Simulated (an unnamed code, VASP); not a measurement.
# Te2Pd (Merenskyite) in two plane-wave programs, part 2 of 2

Wanted: the spread between two codes on one cell, functional and k mesh.

VASP 6.6.1 and the unnamed code.

So far: The structure; VASP: zone-centre phonons, PBEsol with D3(BJ).

The database entry behind the starting cell has ideal inner coordinates that were not refined, so it need not match the best structure at ambient conditions.

## (3) the unnamed code: zone-centre phonons, PBEsol with D3(BJ)

Level of this step: the unnamed code beside VASP: Kohn-Sham DFT, plane waves, PBEsol with D3(BJ) (unnamed code).

The unnamed code runs on its default PAW (the set named soft_2) files.

The same cell, functional, mesh and smearing now go to the unnamed code, which takes its cutoff from its data sets.

input.yaml reads:

```yaml
crystal:
  lattice:
    - [3.9905397336, 0.0, 0.0]
    - [-1.9952698668, 3.4559087842, 0.0]
    - [0.0, 0.0, 4.9519258393]
  atoms:
    - { symbol: Te, position: [0.6666666667, 0.3333333333, 0.7259750818] }
    - { symbol: Te, position: [0.3333333333, 0.6666666667, 0.2740249182] }
    - { symbol: Pd, position: [0.0, 0.0, 0.0] }
hamiltonian:
  xc: pbesol
  pseudopotentials: { kind: paw }
  dispersion: d3bj
kpoints:
  mp_grid: { grid: [10, 10, 8] }
scf:
  occupations: { method: methfessel_paxton, width: 0.15 }
phonons:
  method: dfpt
  qpoints: [[0, 0, 0]]
```

Started as:

```sh
> dft run input.yaml --threads 4 --pin off --max-ram 9216MiB --backend cpu --events-out ev --progress --plain --runs-dir out
```

Numbers of over 12 decimals in the logs are rounded to 6 here.

What it wrote:

```text
Engine: dft, x86_64-unknown-linux-gnu
Pseudopotentials: kind: paw
Pseudopotential: Te, paw, valence charge 16, recommended cutoff 420 eV (normal), Te.paw
Pseudopotential: Pd, paw, valence charge 18, recommended cutoff 420 eV (normal), Pd.paw
Functional definition: PBEsol
  exchange = pbesol_x
  correlation = pbesol_c
Crystal: 3 atoms, lattice volume = 68.292 Å³
Basis set: ecut = 420 eV, 1373 PW (Γ), exchange–correlation on 54×54×72 points (8 copies of the dense FFT grid, shifted against one another)
Bands: 30, of which v1, the nominal top of the filled ones, is band 25 counted from 1 (24 counted from 0)
Symmetry: 12 space group operations
k-points: 227 of 800 (irreducible under 2 space group operations, time reversal used)
Non-local potential: Te, projectors of the file, l = 0: 2, l = 1: 2, l = 2: 2, l = 3: 2
Non-local potential: Pd, projectors of the file, l = 0: 2, l = 1: 2, l = 2: 2, l = 3: 1
PAW form: soft (Blöchl's): semilocal exchange-correlation on the pseudo side does not see the compensation charge
PAW frozen core: Te, regenerated for the run's functional, and the local potential with it (the file was generated under x = pbe(κ = 0.804, μ = 0.219515), c = pbe(β = 0.066725))
PAW frozen core: Pd, regenerated for the run's functional, and the local potential with it (the file was generated under x = pbe(κ = 0.804, μ = 0.219515), c = pbe(β = 0.066725))
PAW one-centre angular grid: Te, 590 points (default); XC on 64 Gauss nodes
PAW one-centre angular grid: Pd, 590 points (default); XC on 64 Gauss nodes
Initial density: superposition of atomic densities (neutral atoms: chi_scale 0, normalization atom), corrected by the library's trained network
Initial wavefunctions: pseudopotential atomic-orbital guess
Functional: x = pbesol(κ = 0.804, μ = 0.123457), c = pbesol(β = 0.046)
SCF iter   1: F=—  HF=-20712.344616 eV  |F-HF|=—  |Δ(HF+E_count)|=         —  Δρ=7.27e-3  dr2=4.40e-2  ethr=1.77e-3  ⟨swp⟩=5.9  Hψ=28743  notcnv=0
preconditioner: auto → Kerker (q_TF=auto, 2.590 Å⁻¹)  [metal: Δε(μ)=0.009 eV  Ē_g=9.051 eV  σ=0.150 eV  W_gap=0.05  n_scr=22 (ndim 8)  ℏωp=21.1 eV  f_vac=0.006  D(μ)=1.81/eV (n_scr^D=8)]
SCF iter   2: F=—  HF=-20712.337990 eV  |F-HF|=—  |Δ(HF+E_count)|=   6.63e-3  S|Δr|=    0.00e0  Δρ=2.76e-3  dr2=7.55e-3  ethr=8.80e-5  ⟨swp⟩=1.4  Hψ=8979  notcnv=0
SCF iter   3: F=—  HF=-20712.337023 eV  |F-HF|=—  |Δ(HF+E_count)|=   9.67e-4  S|Δr|=    0.00e0  Δρ=7.00e-4  dr2=4.67e-4  ethr=1.51e-5  ⟨swp⟩=2.3  Hψ=8335  notcnv=0  defer=3
SCF iter   4: F=—  HF=-20712.337019 eV  |F-HF|=—  |Δ(HF+E_count)|=   4.11e-6  S|Δr|=    0.00e0  Δρ=1.59e-4  dr2=3.46e-5  ethr=9.34e-7  ⟨swp⟩=2.1  Hψ=10140  notcnv=0  defer=3
SCF iter   5: F=—  HF=-20712.337021 eV  |F-HF|=—  |Δ(HF+E_count)|=   2.51e-6  S|Δr|=    0.00e0  Δρ=5.52e-5  dr2=3.43e-6  ethr=6.92e-8  ⟨swp⟩=2.0  Hψ=8441  notcnv=0  defer=3
SCF iter   6: F=—  HF=-20712.337021 eV  |F-HF|=—  |Δ(HF+E_count)|=   1.64e-8  S|Δr|=    0.00e0  Δρ=1.66e-5  dr2=2.14e-7  ethr=6.86e-9  ⟨swp⟩=2.0  Hψ=8792  notcnv=0  defer=3
SCF iter   7: F=—  HF=-20712.337021 eV  |F-HF|=—  |Δ(HF+E_count)|=   3.81e-8  S|Δr|=    0.00e0  Δρ=4.97e-6  dr2=2.98e-8  ethr=4.28e-10  ⟨swp⟩=2.6  Hψ=11272  notcnv=0  defer=3
SCF iter   8: F=—  HF=-20712.337021 eV  |F-HF|=—  |Δ(HF+E_count)|=   4.49e-9  S|Δr|=    0.00e0  Δρ=1.64e-6  dr2=2.88e-9  ethr=5.96e-11  ⟨swp⟩=3.0  Hψ=11872  notcnv=0  defer=3
SCF iter   9: F=—  HF=-20712.337021 eV  |F-HF|=—  |Δ(HF+E_count)|=  3.71e-10  S|Δr|=    0.00e0  Δρ=5.43e-7  dr2=2.66e-10  ethr=5.76e-12  ⟨swp⟩=2.0  Hψ=11405  notcnv=0  defer=3
SCF iter  10: F=-20712.337021 eV  HF=-20712.337021 eV  |F-HF|=3.64e-12  |Δ(HF+E_count)|=  5.09e-11  S|Δr|=    0.00e0  Δρ=1.05e-7  dr2=8.21e-12  ethr=1.00e-12  ⟨swp⟩=7.5  Hψ=33950  notcnv=0
SCF 1 converged in 10 iterations: F = -20712.337021 eV  dr2 = 8.21e-12
  greatest PAW one-centre occupation: 0.999 electrons in one spin orbital (limit 2), on the Pd atom at site 2 (counted from 0), in its partial waves of l = 0
DFPT response loops at Γ: preconditioner auto → Kerker (q_TF=auto, 2.590 Å⁻¹) (partly filled bands, converged f_vac=0.003); β = 1.00, the filter's whole step (`scf.mixing.beta` (0.50) is not read by the response loops under this deck's `scf.mixing.preconditioner`; to damp them name `kerker` or `kerker_dos`, under which they read `scf.mixing.beta`, and type it under 1.00, their step now; both keys bind the ground state too); Broyden in place of MSR1
SCF converged after 10 iterations
Stability not checked: this state was not tested for a lower state beside it, because cold or Methfessel-Paxton smearing, or corrected tetrahedra, fill the levels in a way that the test cannot read (fill_not_monotonic; see scf.lower_state_search)
Free energy (F): -20712.337021 eV
Harris-Foulkes:  -20712.337021 eV  (|F-HF|=3.64e-12)
Internal energy: -20712.334535 eV  (E = F + TS)
E sigma→0 (E₀):  -20712.336400 eV
Entropy (-TS):   -0.002486 eV (-0.829 meV/atom)
Fermi energy:    13.991282 eV
--- Per-component energies (eV) ---
  E_band       = -633.436145
  E_kinetic    = 879.751218
  E_local      = -4450.915892  (includes V_loc(G=0)·N_el)
  E_nonlocal   = -396.851958
  E_hartree    = 2424.260782
  E_xc         = -417.141531
  E_vxc        = -423.154800  (∫ρ·V_xc dr)
  E_paw        = -12854.741892  (= ΣΔE_a)
  E_vpaw       = -1090.785964  (= ΣTr[D̂ρ^β])
  E_aug_tail   = -0.000177  (compensation charges beyond the density's cutoff)
  E_ewald      = -5896.145125
  E_disp       = -1.602116  (pairwise vdW)
  E_core_change = 1.052154  (= ΣΔE_core)
  E_smearing   = -0.002486  (= −TS)
  E_closure    = -0.000000  (closes the sum)
  Σ components = -20712.337021   (vs F -20712.337021, Δ=0.00e0)
--- Band table (eV; the first three rows and the last of 227) ---
  k-point 0: bands = [... 21 lower, 11.5731, 13.9707, 13.9707, 14.4995, 14.4995, 15.9475, 17.0213, 19.4130, ... 1 higher]
  k-point 1: bands = [... 21 lower, 11.5967, 13.6589, 13.6589, 14.8623, 14.8623, 15.6383, 17.0502, 19.6847, ... 1 higher]
  k-point 2: bands = [... 21 lower, 11.6775, 13.2563, 13.2563, 14.7834, 15.4105, 15.4105, 17.4535, 19.9951, ... 1 higher]
  k-point 226: bands = [... 21 lower, 10.8124, 11.1649, 11.7573, 12.7887, 14.4729, 15.2021, 18.5766, 19.4002, ... 1 higher]
--- Phonons (Γ-DFPT): 4 representative perturbations + reference, on 227 of 800 k-points (Σ response iterations 13) ---
  k mesh reduced under 2 symmetry operations, with k and −k counted as one. Each operation leaves every solved perturbation unchanged. A smaller set is not used because it would not reduce the number of displacements times k-points to solve
  ASR residual: 1.270e-4 → 0.000e0 eV/Å²; symmetrization residual: 3.015e-5 eV/Å²
  pairwise dispersion correction: d3bj (s6 = 1.0, s8 = 2.9491, a1 = 0.4466, a2_bohr = 6.1742), with the weights of each atom's references fixed at the reference crystal's, and the forces and stress that the weights' published response gives there kept as a pressure on the atom's counted neighbours (hamiltonian.dispersion)
  ASR residual per site (eV/Å²): 1.27e-4 1.27e-4 5.26e-5
  Γ frequencies (cm⁻¹): 0.00 0.00 0.00 74.73 74.73 142.97 178.42 193.38 193.38
  non-analytic LO–TO correction: not included (Born effective charges unavailable; polar crystals: no LO–TO splitting at Γ)
--- Phonons (arbitrary-q DFPT): 1 explicit q-point ---
  q = [0, 0, 0] (of the zone-centre solve; hermiticity 5.39e-6, symmetrization 8.53e-7): -0.00 -0.00 0.00 74.73 74.73 142.97 178.42 193.38 193.38
  sum rule: each row above includes the acoustic sum rule's correction from the zone centre's row sums; it moved no ω² by more than (0.52 cm⁻¹)²
```

Run time: 61 s. Hardware: 4 threads of Intel Xeon Platinum 8375C at 2.90GHz (Ice Lake), shared host; peak memory 1.7 GiB; 3.5 min of CPU time.

Reading the cycles: dr2 is the Hartree energy of the density residual (eV), the measure of convergence; HF is the Harris–Foulkes estimate of the energy, which meets the free energy F at convergence.

## (4) Differences

Known differences besides the PAW data sets themselves: the data sets hold 50 valence electrons in the unnamed code (default PAW (the set named soft_2) files) and 22 in VASP; the cutoff is 420 eV in the unnamed code and 450 eV in VASP; the unnamed code makes its cores anew for this functional, VASP keeps those of its PBE data sets; VASP leaves aspherical gradient terms in its spheres out (LASPH is not set), the unnamed code keeps them; the unnamed code takes the dispersion share of the force constants at frozen C6 weights, VASP differentiates the full forces; VASP uses finite displacements, the unnamed code perturbation theory. Total energies have different zeros and are not compared.

Compared:

```tsv
quantity	unnamed code	VASP	difference
mode 4 to 5 (cm⁻¹)	74.7	75.6	-1.10 %
mode 6 (cm⁻¹)	143.0	143.6	-0.42 %
mode 7 (cm⁻¹)	178.4	178.3	+0.05 %
mode 8 to 9 (cm⁻¹)	193.4	193.4	+0.01 %
```

## (5) Outcome

```yaml
difference_in_mode_4_to_5_zone_centre_phonons_pbesol_with_d3_bj: -1.1 %
```

What this shows: The difference in mode 4 to 5 is -1.1 % (zone-centre phonons, PBEsol with D3(BJ)), within the 3 % picked in this series as the mark of a large difference. Differences of this kind measure data sets and numerical settings, not the functional's error against experiment.

[Lines on the potential files, build, host, timing and source positions are cut from VASP's logs without a mark.]

[Logs are printed without paths, hosts, clocks, repeated set-up lines and the standing remarks that a program may print on its own settings, such as how far it seeks lower states.]

[Hosts, paths, dates, database ids (printed as entryN), source tags and the programs' standing remarks are cut or masked in the printed files.]
